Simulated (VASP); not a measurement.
# BW2 (I4/mcm) in VASP: further runs, part 2 of 2

VASP 6.6.1. The steps go on from the part before.

**3. Single point, PBEsol (11.55 Å³/atom)**

This run uses another cell than the first one, of 11.55 Å³/atom.

File INCAR:

```
PREC = Accurate
ENCUT = 520
EDIFF = 1E-7
ISMEAR = 0
SIGMA = 0.15
LREAL = F
LASPH = T
NELM = 60
ALGO = Fast
ISIF = 2
LWAVE = F
LCHARG = T
GGA = PS
LELF = T
LVHAR = T
NBANDS = 40
```

File KPOINTS:

```
regular mesh
0
Gamma
  12 12 12
```

File POSCAR:

```
BW2
1.0
   -2.7968030664      2.7968030664      2.2150680286
    2.7968030664     -2.7968030664      2.2150680286
    2.7968030664      2.7968030664     -2.2150680286
B W
2 4
Direct
    0.2500000000      0.2500000000      0.0000000000
    0.7500000000      0.7500000000      0.0000000000
    0.6699250788      0.1699250788      0.8398501576
    0.1699250788      0.3300749212      0.5000000000
    0.3300749212      0.8300749212      0.1601498424
    0.8300749212      0.6699250788      0.5000000000
```

Potentials or basis: VASP PAW PBE potentials, release 64 (B, W_sv).

The run is started by

```
cat potpaw_PBE.64/B/POTCAR potpaw_PBE.64/W_sv/POTCAR > POTCAR
mpirun -np 1 vasp_std > vasp.out
```

OUTCAR:

```text
PREC = Accurate
   ENCUT = 520
   EDIFF = 1E-7
   ISMEAR = 0
   LREAL = F
   LASPH = T
   NELM = 60
   ISIF = 2
   GGA = PS

 ion  position               nearest neighbor table
   1  0.250  0.250  0.000-   6 2.35   5 2.35   3 2.35   4 2.35   5 2.35   4 2.35   6 2.35   3 2.35

   2  0.750  0.750  0.000-   5 2.35   4 2.35   3 2.35   5 2.35   6 2.35   6 2.35   3 2.35   4 2.35

   3  0.670  0.170  0.840-   1 2.35   2 2.35   1 2.35   2 2.35   5 2.55   5 2.55   5 2.69   6 2.92
                             4 2.92   4 2.92   6 2.92   6 2.94   4 2.94   4 2.94   6 2.94
   4  0.170  0.330  0.500-   2 2.35   1 2.35   1 2.35   2 2.35   6 2.55   6 2.55   6 2.69   3 2.92
                             5 2.92   3 2.92   5 2.92   5 2.94   5 2.94   3 2.94   3 2.94
   5  0.330  0.830  0.160-   1 2.35   2 2.35   1 2.35   2 2.35   3 2.55   3 2.55   3 2.69   4 2.92
                             6 2.92   6 2.92   4 2.92   4 2.94   6 2.94   6 2.94   4 2.94
   6  0.830  0.670  0.500-   1 2.35   2 2.35   2 2.35   1 2.35   4 2.55   4 2.55   4 2.69   3 2.92
                             5 2.92   3 2.92   5 2.92   5 2.94   5 2.94   3 2.94   3 2.94

  LATTYP: Found a body centered tetragonal cell.
 ALAT       =     5.5936061328
 C/A-ratio  =     0.7920000000

  Lattice vectors:

 A1 = (  -2.7968030664,   2.7968030664,   2.2150680286)
 A2 = (   2.7968030664,  -2.7968030664,   2.2150680286)
 A3 = (   2.7968030664,   2.7968030664,  -2.2150680286)

Analysis of symmetry for initial positions (statically):
=====================================================================
 Subroutine PRICEL returns:
 Original cell was already a primitive cell.

 Routine SETGRP: Setting up the symmetry group for a
 body centered tetragonal supercell.

 Subroutine GETGRP returns: Found 16 space group operations
 (whereof  8 operations were pure point group operations)
 out of a pool of 16 trial point group operations.

The static configuration has the point symmetry C_4h.
 The point group associated with its full space group is D_4h.

Analysis of symmetry for dynamics (positions and initial velocities):
=====================================================================
 Subroutine PRICEL returns:
 Original cell was already a primitive cell.

 Routine SETGRP: Setting up the symmetry group for a
[... 143 lines left out ...]
   IVDW    =     0    specifies the selected vdW correction
   LEPSILON=     F    determine dielectric tensor
   LRPA    =     F    only Hartree local field effects (RPA)
 non-spin polarized calculation
 RMM-DIIS sequential band-by-band and
 Gauss-broadening in eV      SIGMA  =   0.15
  energy-cutoff  :      520.00
  volume of cell :       69.31
 maximum number of plane-waves:      1905
 NGX is ok and might be reduce to    36
   NGX = 17   NGY = 17   NGZ = 17

 number of electron      62.0000001 magnetization

 Free energy of the ion-electron system (eV)
  ---------------------------------------------------
  ext. energy  EPLUGINS =         0.00000000
  ---------------------------------------------------
  free energy    TOTEN  =       -70.53552523 eV

  energy without entropy =      -70.49575023  energy(sigma->0) =      -70.51563773

 E-fermi :  12.1950     XC(G=0): -14.0993

 val. band max:       12.1884900238   @ k =  -0.4167   0.2500   0.0000
 cond. band min:      12.2011409751   @ k =  -0.0833   0.3333   0.0833
 fundamental gap:      0.0126509513
 Fermi energy:        12.1950109467

 k-point     1 :       0.0000    0.0000    0.0000
  band No.  band energies     occupation
      1     -61.8494      2.00000
      2     -61.7439      2.00000
      3     -61.6173      2.00000
      4     -61.6173      2.00000
      5     -26.6054      2.00000
      6     -26.6054      2.00000
[... 1021 lines left out ...]
     39      16.8908      0.00000
     40      17.1251      0.00000

 [... further k-points ...]

------------------------ aborting loop because EDIFF is reached ----------------------------------------

  FORCE on cell =-STRESS in cart. coord.  units (eV):
  Direction    XX          YY          ZZ          XY          YZ          ZX
  --------------------------------------------------------------------------------------
  -------------------------------------------------------------------------------------
  Total        5.1875439      5.1875439     17.9670526      0.0000000     -0.0000000      0.0000000
  in kB      119.9227366    119.9227366    415.3522692      0.0000000     -0.0000000      0.0000000
  external PRESSURE =     218.3992475 kB  Pullay stress =       0.0000000 kB

 VOLUME and BASIS-vectors are now :
 -----------------------------------------------------------------------------
  energy-cutoff  :      520.00
  volume of cell :       69.31
      direct lattice vectors                 reciprocal lattice vectors
    -2.796803066  2.796803066  2.215068029     0.000000000  0.178775548  0.225726702
     2.796803066 -2.796803066  2.215068029     0.178775548  0.000000000  0.225726702
     2.796803066  2.796803066 -2.215068029     0.178775548  0.178775548  0.000000000

 POSITION                                       TOTAL-FORCE (eV/Angst)
 -----------------------------------------------------------------------------------
      0.00000      0.00000      1.10753        -0.000000     -0.000000     -0.000000
      0.00000      0.00000      3.32260        -0.000000     -0.000000     -0.000000
      0.95049      3.74730      0.00000        -0.419168     -0.419168     -0.000000
      1.84631      0.95049      0.00000         0.419168     -0.419168     -0.000000
      1.84631     -0.95049      2.21507         0.419168      0.419168      0.000000
      0.95049      1.84631      2.21507        -0.419168      0.419168      0.000000
 -----------------------------------------------------------------------------------
    total drift:                                0.000000      0.000000     -0.000000

  FREE ENERGIE OF THE ION-ELECTRON SYSTEM (eV)
  ---------------------------------------------------
  free  energy   TOTEN  =       -70.5355252297 eV

  energy  without entropy=      -70.4957502301  energy(sigma->0) =      -70.51563773
```

Run time: 3.8 min. Hardware: 1 thread of Intel Xeon 6975P-C (Granite Rapids), shared host; peak memory 0.45 GiB.

Results:

- Free energy: -70.5355 eV
- Pressure: 21.8 GPa
- Largest force: 0.593 eV/Å
- Band gap on the k mesh: zero (bands 31 and 32 overlap by 1.48 eV)

Forces in eV/Å, atoms in the order of the input:
```
B    0.000  0.000  0.000
B    0.000  0.000  0.000
W   -0.419 -0.419  0.000
W    0.419 -0.419  0.000
W    0.419  0.419  0.000
W   -0.419  0.419  0.000
```

Stress tensor (GPa, compression positive):
```
11.99  0.00  0.00
 0.00 11.99  0.00
 0.00  0.00 41.54
```

Levels at points of the mesh, in eV from the Fermi level:
| k point | band 27 | band 28 | band 29 | band 30 | band 31 | band 32 | band 33 | band 34 | band 35 | band 36 |
| --- | --- | --- | --- | --- | --- | --- | --- | --- | --- | --- |
| (0.00, 0.00, 0.00) | -2.92 | -2.92 | -1.37 | -0.71 | 0.25 | 0.25 | 0.38 | 1.19 | 2.51 | 2.51 |
| (0.50, 0.00, 0.00) | -3.16 | -3.16 | -1.70 | -1.70 | 0.38 | 0.38 | 2.07 | 2.07 | 2.39 | 2.39 |
| (0.50, 0.50, 0.00) | -2.61 | -2.24 | -1.04 | -1.00 | -0.02 | 0.15 | 0.40 | 1.13 | 3.47 | 3.77 |
| (0.50, 0.50, 0.50) | -2.44 | -2.44 | -2.21 | -1.70 | -1.34 | -0.07 | 0.42 | 0.42 | 2.87 | 2.87 |

Caveat: the cell stands under pressure; the PAW data sets were made with another functional, which shifts forces and pressure a little; spin-orbit coupling is left out, which moves the levels of the heavy elements.

**4. Single point, PBEsol (12.72 Å³/atom)**

This run uses another cell than the first one, of 12.72 Å³/atom.

File INCAR:

```
SYSTEM = BW2
  PREC = Accurate
  ENCUT = 520
  EDIFF = 1E-7
  ISMEAR = 0
  SIGMA = 0.15
  LREAL = .FALSE.
  LASPH = .TRUE.
  NELM = 80
  ALGO = Fast
  ISIF = 2
  LWAVE = .FALSE.
  LCHARG = .FALSE.
  GGA = PS
  NBANDS = 40
```

File KPOINTS:

```
Automatic mesh
0
G
  12 12 12
  0 0 0
```

POSCAR, as its differences from that of step 3:

```diff
@@ -2,5 +2,5 @@
 1.0
-   -2.7968030664      2.7968030664      2.2150680286
-    2.7968030664     -2.7968030664      2.2150680286
-    2.7968030664      2.7968030664     -2.2150680286
+   -2.8878338247      2.8878338247      2.2871643891
+    2.8878338247     -2.8878338247      2.2871643891
+    2.8878338247      2.8878338247     -2.2871643891
 B W
```

The run is started by

```
cat potpaw_PBE.64/B/POTCAR potpaw_PBE.64/W_sv/POTCAR > POTCAR
mpirun -np 1 vasp_std > vasp.out
```

Run time: 3.8 min. Hardware: 1 thread of Intel Xeon 6975P-C (Granite Rapids), shared host; peak memory 0.47 GiB.

It converged, with:

| Quantity | Value |
| --- | --- |
| Free energy | -70.6736 eV |
| Pressure | -12.9 GPa |
| Largest force | 0.225 eV/Å |
| Band gap on the k mesh | zero (bands 31 and 32 overlap by 1.29 eV) |

Forces in eV/Å, atoms in the order of the input:
```
B    0.000  0.000  0.000
B    0.000  0.000  0.000
W   -0.159 -0.159  0.000
W    0.159 -0.159  0.000
W    0.159  0.159  0.000
W   -0.159  0.159  0.000
```

Stress tensor (GPa, compression positive):
```
-20.18   0.00   0.00
  0.00 -20.18   0.00
  0.00   0.00   1.72
```

Levels at points of the mesh, in eV from the Fermi level:
```tsv
k point	band 29	band 30	band 31	band 32	band 33	band 34
(0.00, 0.00, 0.00)	-1.17	-0.64	0.25	0.25	0.32	1.07
(0.50, 0.00, 0.00)	-1.71	-1.71	0.38	0.38	1.82	1.82
(0.50, 0.50, 0.00)	-0.97	-0.84	-0.03	0.16	0.32	1.01
(0.50, 0.50, 0.50)	-2.04	-1.60	-1.13	-0.01	0.40	0.40
```

Caveat: the cell stands under tension; the PAW data sets were made with another functional, which shifts forces and pressure a little; spin-orbit coupling is left out, which moves the levels of the heavy elements.

**5. Overview**

```csv
cell,further INCAR settings,gap on the mesh (eV),pressure (GPa),largest force (eV/Å)
"a = 4.380 Å, angles 106.4, 106.4, 115.9°, 6 atoms",ALGO = Fast; EDIFF = 1e-06; NBANDS = 40,none,59.5,-
"a = 4.533 Å, angles 103.8, 103.8, 121.5°, 6 atoms",ALGO = Fast; EDIFF = 1e-07; NBANDS = 40,none,21.8,0.59
"a = 4.681 Å, angles 103.8, 103.8, 121.5°, 6 atoms",ALGO = Fast; EDIFF = 1e-07; NBANDS = 40,none,-12.9,0.23
```

Alike in all rows: task single point; level PBEsol; potentials or basis VASP PAW PBE potentials, release 64 (B, W_sv); no spin polarisation; k mesh 12 × 12 × 12; cutoff (eV) 520; smearing gaussian 0.15 eV.

Caveats: the PAW data sets were made with another functional, which shifts forces and pressure a little; spin-orbit coupling is left out, which moves the levels of the heavy elements; the cell stands under pressure (at least some runs); the cell stands under tension (at least some runs).

Total energies depend on the potentials used, so only differences within one code and one set of settings carry meaning.
